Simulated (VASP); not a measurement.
# BaC2 (C2/c) in VASP: single point with PBEsol

Aim: the single point of BaC2 with PBEsol.

Program: VASP 6.6.1. These are calculated values, not measurements. Logs are shortened: lines on timing, memory, paths and dates and some standing lists are left out, and cuts for length are marked.

### Step 1. The cell of the first run

The structure is monoclinic, space group C2/c (No. 15). Conventional cell: a = 7.553 Å, b = 4.713 Å, c = 8.140 Å, α = 90.00°, β = 111.04°, γ = 90.00°. Within 3.8 Å of Ba (site symmetry 2) lie 10 C at 2.92 to 3.66 Å. C (site symmetry 1) has 1 C at 1.26 Å within 1.7 Å.

### Step 2. Single point, PBEsol

Contents of INCAR:

```
  PREC = Accurate
  ENCUT = 600
  EDIFF = 1E-6
  ISMEAR = 0
  SIGMA = 0.02
  LREAL = False
  LASPH = True
  NELM = 120
  ALGO = Normal
  ISIF = 2
  LWAVE = False
  LCHARG = False
  GGA = PS
  NBANDS = 27
  GGA_COMPAT = False
```

Contents of KPOINTS:

```
regular mesh
0
Gamma
  4 4 2
```

Contents of POSCAR:

```
BaC2
1.0
    3.7764934672     -2.3565167647     -0.0202360688
    3.7764934672      2.3565167647     -0.0202360688
   -2.8816842871      0.0000000000      7.6132254188
Ba C
2 4
Direct
    0.8081113189      0.1918886811      0.7500000000
    0.1918886811      0.8081113189      0.2500000000
    0.5962511777      0.8961401649      0.9474110850
    0.1038598351      0.4037488223      0.5525889150
    0.8961401649      0.5962511777      0.4474110850
    0.4037488223      0.1038598351      0.0525889150
```

Potentials or basis: VASP PAW PBE potentials, release 64 (Ba_sv, C).

Launch:

```
$ cat potpaw_PBE.64/Ba_sv/POTCAR potpaw_PBE.64/C/POTCAR > POTCAR
$ mpirun -np 1 vasp_std > vasp.out
```

OUTCAR:

```text
PREC = Accurate
   ENCUT = 600
   EDIFF = 1E-6
   ISMEAR = 0
   LREAL = False
   LASPH = True
   NELM = 120
   ISIF = 2
   GGA = PS

 ion  position               nearest neighbor table
   1  0.808  0.192  0.750-   3 2.92   4 2.92   3 2.92   4 2.92   5 2.99   6 2.99   3 3.23   4 3.23
                             2 4.45   2 4.45   2 4.48   2 4.48
   2  0.192  0.808  0.250-   5 2.92   6 2.92   5 2.92   6 2.92   4 2.99   3 2.99   5 3.23   6 3.23
                             1 4.45   1 4.45   1 4.48   1 4.48
   3  0.596  0.896  0.947-   6 1.26   1 2.92   1 2.92   2 2.99   1 3.23
   4  0.104  0.404  0.553-   5 1.26   1 2.92   1 2.92   2 2.99   1 3.23
   5  0.896  0.596  0.447-   4 1.26   2 2.92   2 2.92   1 2.99   2 3.23
   6  0.404  0.104  0.053-   3 1.26   2 2.92   2 2.92   1 2.99   2 3.23

  LATTYP: Found a base centered monoclinic cell.
 ALAT       =     7.5530953671
 B/A-ratio  =     0.6239870279
 C/A-ratio  =     1.0777502552
 COS(beta)  =    -0.3590063189

  Lattice vectors:

 A1 = (   3.7764934672,  -2.3565167647,  -0.0202360688)
 A2 = (   3.7764934672,   2.3565167647,  -0.0202360688)
 A3 = (  -2.8816842871,   0.0000000000,   7.6132254188)

Analysis of symmetry for initial positions (statically):
=====================================================================
 Subroutine PRICEL returns:
 Original cell was already a primitive cell.

 Routine SETGRP: Setting up the symmetry group for a
 base centered monoclinic supercell.

 Subroutine GETGRP returns: Found  4 space group operations
 (whereof  2 operations were pure point group operations)
 out of a pool of  4 trial point group operations.

The static configuration has the point symmetry S_2 .
 The point group associated with its full space group is C_2h.

Analysis of symmetry for dynamics (positions and initial velocities):
=====================================================================
 Subroutine PRICEL returns:
 Original cell was already a primitive cell.

 Routine SETGRP: Setting up the symmetry group for a
 base centered monoclinic supercell.

 Subroutine GETGRP returns: Found  4 space group operations
 (whereof  2 operations were pure point group operations)
 out of a pool of  4 trial point group operations.

The dynamic configuration has the point symmetry S_2 .
 The point group associated with its full space group is C_2h.

 Subroutine INISYM returns: Found  4 space group operations
 (whereof  2 operations are pure point group operations),
 and found     1 'primitive' translations

----------------------------------------------------------------------------------------

                                     Primitive cell

  volume of cell :     135.2310

  direct lattice vectors                    reciprocal lattice vectors
     3.776493467 -2.356516765 -0.020236069     0.132667030 -0.212177570  0.050215838
     3.776493467  2.356516765 -0.020236069     0.132667030  0.212177570  0.050215838
    -2.881684287  0.000000000  7.613225419     0.000705262  0.000000000  0.131617322

  length of vectors
     4.451458600  4.451458600  8.140350460     0.255228314  0.255228314  0.131619212

  position of ions in fractional coordinates (direct lattice)
     0.808111319  0.191888681  0.750000000
     0.191888681  0.808111319  0.250000000
     0.596251178  0.896140165  0.947411085
     0.103859835  0.403748822  0.552588915
     0.896140165  0.596251178  0.447411085
     0.403748822  0.103859835  0.052588915

  ion indices of the primitive-cell ions
   primitive index   ion index
                 1           1
                 2           2
                 3           3
                 4           4
                 5           5
                 6           6

----------------------------------------------------------------------------------------

 KPOINTS: regular mesh

Automatic generation of k-mesh.
 Grid dimensions read from file:
 generate k-points for:    4    4    2

 Generating k-lattice:

  Cartesian coordinates                     Fractional coordinates (reciprocal lattice)
     0.033166757 -0.053044392  0.012553960     0.250000000 -0.000000000  0.000000000
     0.033166757  0.053044392  0.012553960    -0.000000000  0.250000000  0.000000000
     0.000352631  0.000000000  0.065808661     0.000000000  0.000000000  0.500000000

  Length of vectors
     0.063807078  0.063807078  0.065809606

  Shift w.r.t. Gamma in fractional coordinates (k-lattice)
     0.000000000  0.000000000  0.000000000

 Subroutine IBZKPT returns following result:
 ===========================================

 Found     14 irreducible k-points:

 Following reciprocal coordinates:
            Coordinates               Weight
  0.000000  0.000000  0.000000      1.000000
  0.250000 -0.000000  0.000000      4.000000
  0.500000 -0.000000  0.000000      2.000000
  0.250000  0.250000  0.000000      2.000000
  0.500000  0.250000 -0.000000      4.000000
 -0.250000  0.250000  0.000000      2.000000
  0.500000  0.500000  0.000000      1.000000
  0.000000  0.000000  0.500000      1.000000
  0.250000 -0.000000  0.500000      4.000000
  0.500000  0.000000  0.500000      2.000000
  0.250000  0.250000  0.500000      2.000000
  0.500000  0.250000  0.500000      4.000000
 -0.250000  0.250000  0.500000      2.000000
  0.500000  0.500000  0.500000      1.000000
   k-points           NKPTS =     14   k-points in BZ     NKDIM =     14   number of bands    NBANDS=     27
   number of dos      NEDOS =    301   number of ions     NIONS =      6
   total plane-waves  NPLWV =  90720
   dimension x,y,z NGX =    36 NGY =   36 NGZ =   70
   dimension x,y,z NGXF=    72 NGYF=   72 NGZF=  140
   ions per type =               2   4
   NGX,Y,Z   is equivalent  to a cutoff of  13.44, 13.44, 14.30 a.u.
   NGXF,Y,Z  is equivalent  to a cutoff of  26.89, 26.89, 28.59 a.u.
 SYSTEM =  unknown system
   PREC   = accura    normal or accurate (medium, high low for compatibility)
   ISTART =      0    job   : 0-new  1-cont  2-samecut
   ICHARG =      2    charge: 1-file 2-atom 10-const
   ISPIN  =      1    spin polarized calculation?
   LNONCOLLINEAR =      F non collinear calculations
   LSORBIT =      F    spin-orbit coupling
   LASPH  =      T    aspherical Exc in radial PAW
   ENCUT  =  600.0 eV  44.10 Ry    6.64 a.u.   8.89  8.89 16.26*2*pi/ulx,y,z
   NELM   =    120;   NELMIN=  2; NELMDL= -5     # of ELM steps
   EDIFF  = 0.1E-05   stopping-criterion for ELM
   LREAL  =      F    real-space projection
   EDIFFG = 0.1E-04   stopping-criterion for IOM
   NSW    =      0    number of steps for IOM
   IBRION =     -1    ionic relax: 0-MD 1-quasi-New 2-CG
   NFREE  =      0    steps in history (QN), initial steepest desc. (CG)
   ISIF   =      2    stress and relaxation
   ISYM   =      2    0-nonsym 1-usesym 2-fastsym
   POTIM  = 0.5000    time-step for ionic-motion
   TEBEG  =    0.0;   TEEND  =   0.0 temperature during run
   PSTRESS=    0.0 pullay stress
   NELECT =      36.0000    total number of electrons
   NUPDOWN=      -1.0000    fix difference up-down
   EMIN   =  10.00;   EMAX   =-10.00  energy-range for DOS
   EFERMI =   0.00;   METHOD = LEGACY
   ISMEAR =     0;   SIGMA  =   0.02  broadening in eV -4-tet -1-fermi 0-gaus
   EFERMI_NEDOS =   21; number of points for ismear=-14 and -15
   IALGO  =     38    algorithm
   IMIX   =      4    mixing-type and parameters
     AMIX     =   0.40;   BMIX     =  1.00
     AMIX_MAG =   1.60;   BMIX_MAG =  1.00
  volume/ion in A,a.u.               =      22.54       152.10
  Fermi-wavevector in a.u.,A,eV,Ry     =   1.053134  1.990134 15.090099  1.109091
  Thomas-Fermi vector in A             =   2.188244
   LORBIT       =      0    0 simple, 1 ext, 2 COOP (PROOUT), +10 PAW based schemes
   GGA     = PS    functional components
   LHFCALC =     F    Hartree Fock is set to
   AEXX    =    0.0000 exact exchange contribution
   IVDW    =     0    specifies the selected vdW correction
   LEPSILON=     F    determine dielectric tensor
   LRPA    =     F    only Hartree local field effects (RPA)
 non-spin polarized calculation
 Gauss-broadening in eV      SIGMA  =   0.02
  energy-cutoff  :      600.00
  volume of cell :      135.23
 maximum number of plane-waves:      4564
   NGX = 17   NGY = 17   NGZ = 33

 number of electron      36.0000000 magnetization

 Free energy of the ion-electron system (eV)
  ---------------------------------------------------
  ext. energy  EPLUGINS =         0.00000000
  ---------------------------------------------------
  free energy    TOTEN  =       -41.82520668 eV

  energy without entropy =      -41.82520668  energy(sigma->0) =      -41.82520668

 E-fermi :   0.3600     XC(G=0):  -8.7991

 val. band max:        0.1971308231   @ k =   0.5000   0.5000   0.0000
 cond. band min:       2.2007595397   @ k =   0.5000   0.5000   0.0000
 fundamental gap:      2.0036287166
 Fermi energy:         0.3599962040

 k-point     1 :       0.0000    0.0000    0.0000
  band No.  band energies     occupation
      1     -25.3976      2.00000
      2     -25.3577      2.00000
      3     -12.3357      2.00000
      4     -11.7042      2.00000
      5     -10.5084      2.00000
      6     -10.5066      2.00000
[... 19 lines left out ...]
     26       6.0190      0.00000
     27       7.0715      0.00000

 k-point     2 :       0.2500   -0.0000    0.0000
  band No.  band energies     occupation
      1     -25.3793      2.00000
      2     -25.3496      2.00000
      3     -12.1486      2.00000
      4     -11.9675      2.00000
      5     -10.7487      2.00000
      6     -10.5533      2.00000
[... 19 lines left out ...]
     26       6.6505      0.00000
     27       7.5516      0.00000

 k-point     3 :       0.5000   -0.0000    0.0000
  band No.  band energies     occupation
      1     -25.3584      2.00000
      2     -25.3439      2.00000
      3     -12.0804      2.00000
      4     -12.0671      2.00000
      5     -10.7753      2.00000
      6     -10.6141      2.00000
[... 19 lines left out ...]
     26       7.1784      0.00000
     27       7.4135      0.00000

 k-point     4 :       0.2500    0.2500    0.0000
  band No.  band energies     occupation
      1     -25.3713      2.00000
      2     -25.3489      2.00000
      3     -12.0729      2.00000
      4     -12.0145      2.00000
      5     -10.7024      2.00000
      6     -10.6215      2.00000
[... 19 lines left out ...]
     26       6.8155      0.00000
     27       7.4963      0.00000

 k-point     5 :       0.5000    0.2500   -0.0000
  band No.  band energies     occupation
      1     -25.3520      2.00000
      2     -25.3415      2.00000
      3     -12.1009      2.00000
      4     -11.9800      2.00000
      5     -10.8487      2.00000
      6     -10.7071      2.00000
[... 19 lines left out ...]
     26       7.7624      0.00000
     27       7.8570      0.00000

 k-point     6 :      -0.2500    0.2500    0.0000
  band No.  band energies     occupation
      1     -25.3620      2.00000
      2     -25.3404      2.00000
      3     -12.1202      2.00000
      4     -11.9514      2.00000
      5     -10.8939      2.00000
      6     -10.7745      2.00000
[... 144 lines left out ...]
      1     -25.3687      2.00000
      2     -25.3515      2.00000
      3     -12.1362      2.00000
      4     -11.9462      2.00000
      5     -10.7339      2.00000
      6     -10.5846      2.00000
[... 19 lines left out ...]
     26       6.7956      0.00000
     27       6.8459      0.00000

 k-point    12 :       0.5000    0.2500    0.5000
  band No.  band energies     occupation
      1     -25.3526      2.00000
      2     -25.3410      2.00000
      3     -12.1073      2.00000
      4     -11.9688      2.00000
      5     -10.8258      2.00000
      6     -10.7675      2.00000
[... 19 lines left out ...]
     26       7.4473      0.00000
     27       7.6522      0.00000

 k-point    13 :      -0.2500    0.2500    0.5000
  band No.  band energies     occupation
      1     -25.3512      2.00000
      2     -25.3512      2.00000
      3     -12.0557      2.00000
      4     -12.0557      2.00000
      5     -10.7013      2.00000
      6     -10.7013      2.00000
[... 19 lines left out ...]
     26       6.8015      0.00000
     27       7.3077      0.00000

 k-point    14 :       0.5000    0.5000    0.5000
  band No.  band energies     occupation
      1     -25.3424      2.00000
      2     -25.3424      2.00000
      3     -12.0343      2.00000
      4     -12.0343      2.00000
      5     -10.7516      2.00000
      6     -10.7516      2.00000
[... 19 lines left out ...]
     26       7.3468      0.00000
     27       7.8606      0.00000

------------------------ aborting loop because EDIFF is reached ----------------------------------------

  FORCE on cell =-STRESS in cart. coord.  units (eV):
  Direction    XX          YY          ZZ          XY          YZ          ZX
  --------------------------------------------------------------------------------------
  -------------------------------------------------------------------------------------
  Total        0.5320716      0.6482786      0.6297367      0.0000000      0.0000000     -0.0354825
  in kB        6.3038291      7.6806154      7.4609375      0.0000000      0.0000000     -0.4203867
  external PRESSURE =       7.1484607 kB  Pullay stress =       0.0000000 kB

 VOLUME and BASIS-vectors are now :
 -----------------------------------------------------------------------------
  energy-cutoff  :      600.00
  volume of cell :      135.23
      direct lattice vectors                 reciprocal lattice vectors
     3.776493467 -2.356516765 -0.020236069     0.132667030 -0.212177570  0.050215838
     3.776493467  2.356516765 -0.020236069     0.132667030  0.212177570  0.050215838
    -2.881684287  0.000000000  7.613225419     0.000705262  0.000000000  0.131617322

 POSITION                                       TOTAL-FORCE (eV/Angst)
 -----------------------------------------------------------------------------------
      1.61523     -1.45214      5.68968        -0.000000     -0.007437      0.000000
      3.05607      1.45214      1.88307        -0.000000      0.007437     -0.000000
      2.90587      0.70669      7.18265         0.006985     -0.072868     -0.068248
      0.32459      0.70669      4.19671        -0.006985     -0.072868      0.068248
      4.34671     -0.70669      3.37604         0.006985      0.072868     -0.068248
      1.76544     -0.70669      0.39010        -0.006985      0.072868      0.068248
 -----------------------------------------------------------------------------------
    total drift:                                0.000000     -0.000000      0.000000

  FREE ENERGIE OF THE ION-ELECTRON SYSTEM (eV)
  ---------------------------------------------------
  free  energy   TOTEN  =       -41.8252066845 eV

  energy  without entropy=      -41.8252066845  energy(sigma->0) =      -41.82520668
```

It took 57 s on 1 thread of Intel Xeon 8481C, shared host; peak memory 0.31 GiB.

Results:

```
Free energy            : -41.8252 eV
Pressure               : 0.7 GPa
Largest force          : 0.100 eV/Å
Band gap on the k mesh : 2.00 eV
```

Forces in eV/Å, atoms in the order of the input:
```
Ba   0.000 -0.007  0.000
Ba   0.000  0.007  0.000
C    0.007 -0.073 -0.068
C   -0.007 -0.073  0.068
C    0.007  0.073 -0.068
C   -0.007  0.073  0.068
```

Levels at points of the mesh, in eV from the valence-band top:
```csv
k point,band 14,band 15,band 16,band 17,band 18,band 19,band 20,band 21,band 22,band 23
"(0.00, 0.00, 0.00)",-1.33,-1.05,-0.97,-0.63,-0.15,2.74,3.62,3.99,4.78,5.00
"(0.50, 0.00, 0.00)",-1.31,-1.14,-1.13,-0.15,-0.09,3.42,3.76,5.24,5.33,5.72
"(0.50, 0.50, 0.00)",-1.15,-1.00,-0.82,-0.65,0.00,2.00,5.21,5.31,5.41,5.76
"(0.00, 0.00, 0.50)",-1.61,-1.06,-1.06,-0.20,-0.20,3.34,3.34,4.24,4.24,5.36
"(0.50, 0.00, 0.50)",-1.20,-1.09,-0.80,-0.61,-0.01,2.74,4.59,5.22,5.48,6.01
"(0.50, 0.50, 0.50)",-1.57,-1.26,-1.26,-0.16,-0.16,3.22,3.22,5.52,5.52,6.31
```

Caveat: the PAW data sets were made with another functional, which shifts forces and pressure a little; spin-orbit coupling is left out, which moves the levels of the heavy elements. A k mesh can miss the band edges.
